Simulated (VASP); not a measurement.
# LuCd (P1) in VASP: single point with PBEsol

Aim: the single point of LuCd with PBEsol.

Program: VASP 6.6.1. These are calculated values, not measurements. Logs are shortened: lines on timing, memory, paths and dates and some standing lists are left out, and cuts for length are marked.

## Step 1: The cell of the first run

The typed cell holds 8 atoms: a = 7.282 Å, b = 7.282 Å, c = 3.641 Å, α = 90.00°, β = 90.00°, γ = 90.00°.

## Step 2: Single point, PBEsol

Input file INCAR:

```
SYSTEM = LuCd
ALGO = Normal ; EDIFF = 1E-6
ENCUT = 520 ; GGA = PS
GGA_COMPAT = .False. ; ISIF = 2
ISMEAR = 1 ; LASPH = .True.
LCHARG = .False. ; LREAL = .False.
LWAVE = .False. ; NBANDS = 84
NELM = 120 ; PREC = Accurate
SIGMA = 0.1
```

Input file KPOINTS:

```
k-points
0
Gamma
  1 1 2
  0 0 0
```

Input file POSCAR:

```
LuCd
1.0
    7.2819800000      0.0000000000      0.0000000000
    0.0000000000      7.2819800000      0.0000000000
    0.0000000000      0.0000000000      3.6409900000
Lu Cd
4 4
Direct
    0.2416209602      0.2573102371      0.4964921628
    0.2551060289      0.7561959797      0.5255702433
    0.7577433610      0.2395094466      0.5254403335
    0.7479473989      0.7501404838      0.4841916622
   -0.0025715533     -0.0000265038     -0.0160917772
   -0.0001516071      0.4999244711      0.0155117152
    0.4841271193     -0.0025506799     -0.0150291542
    0.4951757626      0.5070386076     -0.0223447469
```

Potentials or basis: VASP PAW PBE potentials, release 64 (Lu, Cd).

Command:

```console
$ cat potpaw_PBE.64/Lu/POTCAR potpaw_PBE.64/Cd/POTCAR > POTCAR
$ mpirun -np 1 vasp_std > vasp.out
```

OUTCAR:

```text
SYSTEM = LuCd
   EDIFF = 1E-6
   ENCUT = 520
   GGA = PS
   ISIF = 2
   ISMEAR = 1
   LASPH = .True.
   LREAL = .False.
   NELM = 120
   PREC = Accurate

 ion  position               nearest neighbor table
   1  0.242  0.257  0.496-   6 3.05   8 3.13   6 3.13   5 3.13   7 3.14   5 3.19   7 3.19   8 3.21
                             3 3.53   2 3.64   2 3.65   3 3.76
   2  0.255  0.756  0.526-   7 2.94   8 3.01   5 3.08   7 3.12   6 3.18   8 3.21   6 3.22   5 3.25
                             4 3.59   1 3.64   1 3.65   4 3.70
   3  0.758  0.240  0.525-   5 2.98   7 3.14   6 3.14   5 3.16   6 3.19   8 3.19   7 3.31   8 3.38
                             1 3.53   4 3.57   4 3.72   1 3.76
   4  0.748  0.750  0.484-   6 3.10   8 3.12   5 3.15   8 3.15   5 3.15   7 3.20   7 3.20   6 3.23
                             3 3.57   2 3.59   2 3.70   3 3.72
   5  0.997  1.000  0.984-   3 2.98   2 3.08   1 3.13   4 3.15   4 3.15   3 3.16   1 3.19   2 3.25
                             7 3.54   6 3.64   6 3.64   7 3.74
   6  1.000  0.500  0.016-   1 3.05   4 3.10   1 3.13   3 3.14   2 3.18   3 3.19   2 3.22   4 3.23
                             8 3.61   5 3.64   5 3.64   8 3.68
   7  0.484  0.997  0.985-   2 2.94   2 3.12   1 3.14   3 3.14   1 3.19   4 3.20   4 3.20   3 3.31
                             5 3.54   8 3.57   8 3.71   5 3.74
   8  0.495  0.507  0.978-   2 3.01   4 3.12   1 3.13   4 3.15   3 3.19   1 3.21   2 3.21   3 3.38
                             7 3.57   6 3.61   6 3.68   7 3.71

  LATTYP: Found a simple tetragonal cell.
 ALAT       =     7.2819800000
 C/A-ratio  =     0.5000000000

  Lattice vectors:

 A1 = (   7.2819800000,   0.0000000000,   0.0000000000)
 A2 = (   0.0000000000,   7.2819800000,   0.0000000000)
 A3 = (   0.0000000000,   0.0000000000,   3.6409900000)

Analysis of symmetry for initial positions (statically):
=====================================================================
 Subroutine PRICEL returns:
 Original cell was already a primitive cell.

 Routine SETGRP: Setting up the symmetry group for a
 simple tetragonal supercell.

 Subroutine GETGRP returns: Found  1 space group operations
 (whereof  1 operations were pure point group operations)
 out of a pool of 16 trial point group operations.

The static configuration has the point symmetry C_1 .

Analysis of symmetry for dynamics (positions and initial velocities):
=====================================================================
 Subroutine PRICEL returns:
 Original cell was already a primitive cell.

 Routine SETGRP: Setting up the symmetry group for a
 simple tetragonal supercell.

 Subroutine GETGRP returns: Found  1 space group operations
 (whereof  1 operations were pure point group operations)
 out of a pool of 16 trial point group operations.

The dynamic configuration has the point symmetry C_1 .

 Subroutine INISYM returns: Found  1 space group operations
 (whereof  1 operations are pure point group operations),
 and found     1 'primitive' translations

----------------------------------------------------------------------------------------

                                     Primitive cell

  volume of cell :     193.0716

  direct lattice vectors                    reciprocal lattice vectors
     7.281980000  0.000000000  0.000000000     0.137325288  0.000000000  0.000000000
     0.000000000  7.281980000  0.000000000     0.000000000  0.137325288  0.000000000
     0.000000000  0.000000000  3.640990000     0.000000000  0.000000000  0.274650576

  length of vectors
     7.281980000  7.281980000  3.640990000     0.137325288  0.137325288  0.274650576

  position of ions in fractional coordinates (direct lattice)
     0.241620960  0.257310237  0.496492163
     0.255106029  0.756195980  0.525570243
     0.757743361  0.239509447  0.525440334
     0.747947399  0.750140484  0.484191662
     0.997428447  0.999973496  0.983908223
     0.999848393  0.499924471  0.015511715
     0.484127119  0.997449320  0.984970846
     0.495175763  0.507038608  0.977655253

  ion indices of the primitive-cell ions
   primitive index   ion index
                 1           1
                 2           2
                 3           3
                 4           4
                 5           5
                 6           6
                 7           7
                 8           8

----------------------------------------------------------------------------------------

 KPOINTS: k-points

Automatic generation of k-mesh.
 Grid dimensions read from file:
 generate k-points for:    1    1    2

 Generating k-lattice:

  Cartesian coordinates                     Fractional coordinates (reciprocal lattice)
     0.137325288  0.000000000  0.000000000     1.000000000  0.000000000  0.000000000
     0.000000000  0.137325288  0.000000000     0.000000000  1.000000000  0.000000000
     0.000000000  0.000000000  0.137325288     0.000000000  0.000000000  0.500000000

  Length of vectors
     0.137325288  0.137325288  0.137325288

  Shift w.r.t. Gamma in fractional coordinates (k-lattice)
     0.000000000  0.000000000  0.000000000

 Subroutine IBZKPT returns following result:
 ===========================================

 Found      2 irreducible k-points:

 Following reciprocal coordinates:
            Coordinates               Weight
  0.000000  0.000000  0.000000      1.000000
  0.000000  0.000000  0.500000      1.000000
   k-points           NKPTS =      2   k-points in BZ     NKDIM =      2   number of bands    NBANDS=     84
   number of dos      NEDOS =    301   number of ions     NIONS =      8
   total plane-waves  NPLWV =  81648
   dimension x,y,z NGX =    54 NGY =   54 NGZ =   28
   dimension x,y,z NGXF=   108 NGYF=  108 NGZF=   56
   ions per type =               4   4
   NGX,Y,Z   is equivalent  to a cutoff of  12.33, 12.33, 12.78 a.u.
   NGXF,Y,Z  is equivalent  to a cutoff of  24.66, 24.66, 25.57 a.u.
 SYSTEM =  LuCd
   PREC   = accura    normal or accurate (medium, high low for compatibility)
   ISTART =      0    job   : 0-new  1-cont  2-samecut
   ICHARG =      2    charge: 1-file 2-atom 10-const
   ISPIN  =      1    spin polarized calculation?
   LNONCOLLINEAR =      F non collinear calculations
   LSORBIT =      F    spin-orbit coupling
   LASPH  =      T    aspherical Exc in radial PAW
   ENCUT  =  520.0 eV  38.22 Ry    6.18 a.u.  13.54 13.54  6.77*2*pi/ulx,y,z
   NELM   =    120;   NELMIN=  2; NELMDL= -5     # of ELM steps
   EDIFF  = 0.1E-05   stopping-criterion for ELM
   LREAL  =      F    real-space projection
   EDIFFG = 0.1E-04   stopping-criterion for IOM
   NSW    =      0    number of steps for IOM
   IBRION =     -1    ionic relax: 0-MD 1-quasi-New 2-CG
   NFREE  =      0    steps in history (QN), initial steepest desc. (CG)
   ISIF   =      2    stress and relaxation
   ISYM   =      2    0-nonsym 1-usesym 2-fastsym
   POTIM  = 0.5000    time-step for ionic-motion
   TEBEG  =    0.0;   TEEND  =   0.0 temperature during run
   PSTRESS=    0.0 pullay stress
   NELECT =     148.0000    total number of electrons
   NUPDOWN=      -1.0000    fix difference up-down
   EMIN   =  10.00;   EMAX   =-10.00  energy-range for DOS
   EFERMI =   0.00;   METHOD = LEGACY
   ISMEAR =     1;   SIGMA  =   0.10  broadening in eV -4-tet -1-fermi 0-gaus
   EFERMI_NEDOS =   21; number of points for ismear=-14 and -15
   IALGO  =     38    algorithm
   IMIX   =      4    mixing-type and parameters
     AMIX     =   0.40;   BMIX     =  1.00
     AMIX_MAG =   1.60;   BMIX_MAG =  1.00
  volume/ion in A,a.u.               =      24.13       162.86
  Fermi-wavevector in a.u.,A,eV,Ry     =   1.498267  2.831314 30.542418  2.244804
  Thomas-Fermi vector in A             =   2.610048
   LORBIT       =      0    0 simple, 1 ext, 2 COOP (PROOUT), +10 PAW based schemes
   GGA     = PS    functional components
   LHFCALC =     F    Hartree Fock is set to
   AEXX    =    0.0000 exact exchange contribution
   IVDW    =     0    specifies the selected vdW correction
   LEPSILON=     F    determine dielectric tensor
   LRPA    =     F    only Hartree local field effects (RPA)
 non-spin polarized calculation
 Methfessel and Paxton  Order N= 1 SIGMA  =   0.10
  energy-cutoff  :      520.00
  volume of cell :      193.07
 maximum number of plane-waves:      5222
 NGX is ok and might be reduce to    54
   NGX = 27   NGY = 27   NGZ = 13

 number of electron     148.0000017 magnetization

 Free energy of the ion-electron system (eV)
  ---------------------------------------------------
  ext. energy  EPLUGINS =         0.00000000
  ---------------------------------------------------
  free energy    TOTEN  =       -27.08462502 eV

  energy without entropy =      -27.04814277  energy(sigma->0) =      -27.07246427

 E-fermi :   2.4232     XC(G=0): -11.2407

 val. band max:        2.0341120921   @ k =   0.0000   0.0000   0.5000
 cond. band min:       2.4330659779   @ k =   0.0000   0.0000   0.0000
 fundamental gap:      0.3989538858
 Fermi energy:         2.4232488952

 k-point     1 :       0.0000    0.0000    0.0000
  band No.  band energies     occupation
      1     -54.4078      2.00000
      2     -54.3896      2.00000
      3     -54.3844      2.00000
      4     -54.3323      2.00000
      5     -25.1215      2.00000
      6     -25.1195      2.00000
[... 76 lines left out ...]
     83       5.5642      0.00000
     84       6.7321      0.00000

 k-point     2 :       0.0000    0.0000    0.5000
  band No.  band energies     occupation
      1     -54.4032      2.00000
      2     -54.3850      2.00000
      3     -54.3798      2.00000
      4     -54.3277      2.00000
      5     -25.1096      2.00000
      6     -25.1010      2.00000
[... 76 lines left out ...]
     83       5.5414      0.00000
     84       5.5940      0.00000

------------------------ aborting loop because EDIFF is reached ----------------------------------------

  FORCE on cell =-STRESS in cart. coord.  units (eV):
  Direction    XX          YY          ZZ          XY          YZ          ZX
  --------------------------------------------------------------------------------------
  -------------------------------------------------------------------------------------
  Total       -0.2411380      0.0763997     -1.3224868     -0.0800249      0.0010284      0.2141384
  in kB       -2.0010492      0.6339917    -10.9744679     -0.6640756      0.0085342      1.7769970
  external PRESSURE =      -4.1138418 kB  Pullay stress =       0.0000000 kB

 VOLUME and BASIS-vectors are now :
 -----------------------------------------------------------------------------
  energy-cutoff  :      520.00
  volume of cell :      193.07
      direct lattice vectors                 reciprocal lattice vectors
     7.281980000  0.000000000  0.000000000     0.137325288  0.000000000  0.000000000
     0.000000000  7.281980000  0.000000000     0.000000000  0.137325288  0.000000000
     0.000000000  0.000000000  3.640990000     0.000000000  0.000000000  0.274650576

 POSITION                                       TOTAL-FORCE (eV/Angst)
 -----------------------------------------------------------------------------------
      1.75948      1.87373      1.80772         0.469806     -0.041819      0.156266
      1.85768      5.50660      1.91360        -0.297223     -0.254922     -0.260442
      5.51787      1.74410      1.91312        -0.422563      0.377999     -0.114642
      5.44654      5.46251      1.76294         0.134772     -0.107073      0.225656
      7.26325      7.28179      3.58240         0.023010     -0.113886      0.167841
      7.28088      3.64044      0.05648        -0.281562      0.126268     -0.393370
      3.52540      7.26341      3.58627         0.269980      0.300543      0.092163
      3.60586      3.69224      3.55963         0.103781     -0.287109      0.126529
 -----------------------------------------------------------------------------------
    total drift:                                0.002108      0.001947     -0.000168

  FREE ENERGIE OF THE ION-ELECTRON SYSTEM (eV)
  ---------------------------------------------------
  free  energy   TOTEN  =       -27.0846250220 eV

  energy  without entropy=      -27.0481427749  energy(sigma->0) =      -27.07246427
```

Wall time 89 s (1 thread of Intel Xeon Platinum 8259CL at 2.50GHz (Skylake/Cascade Lake), shared host); peak memory 0.27 GiB.

Results:

```
Free energy            : -27.0846 eV
Pressure               : -0.4 GPa
Largest force          : 0.578 eV/Å
Band gap on the k mesh : zero (bands 74 and 75 overlap by 0.77 eV)
```

Forces in eV/Å, atoms in the order of the input:
```
Lu   0.470 -0.042  0.156
Lu  -0.297 -0.255 -0.260
Lu  -0.423  0.378 -0.115
Lu   0.135 -0.107  0.226
Cd   0.023 -0.114  0.168
Cd  -0.282  0.126 -0.393
Cd   0.270  0.301  0.092
Cd   0.104 -0.287  0.127
```

Stress tensor (GPa, compression positive):
```
-0.20 -0.07  0.18
-0.07  0.06  0.00
 0.18  0.00 -1.10
```

Caveat: the k points lie up to 0.86 Å⁻¹ apart, too coarse for converged energies and pressures of a metal; the PAW data sets were made with another functional, which shifts forces and pressure a little; spin-orbit coupling is left out, which moves the levels of the heavy elements.

The gap in the log of VASP goes by the Fermi energy; the results here count the filled bands.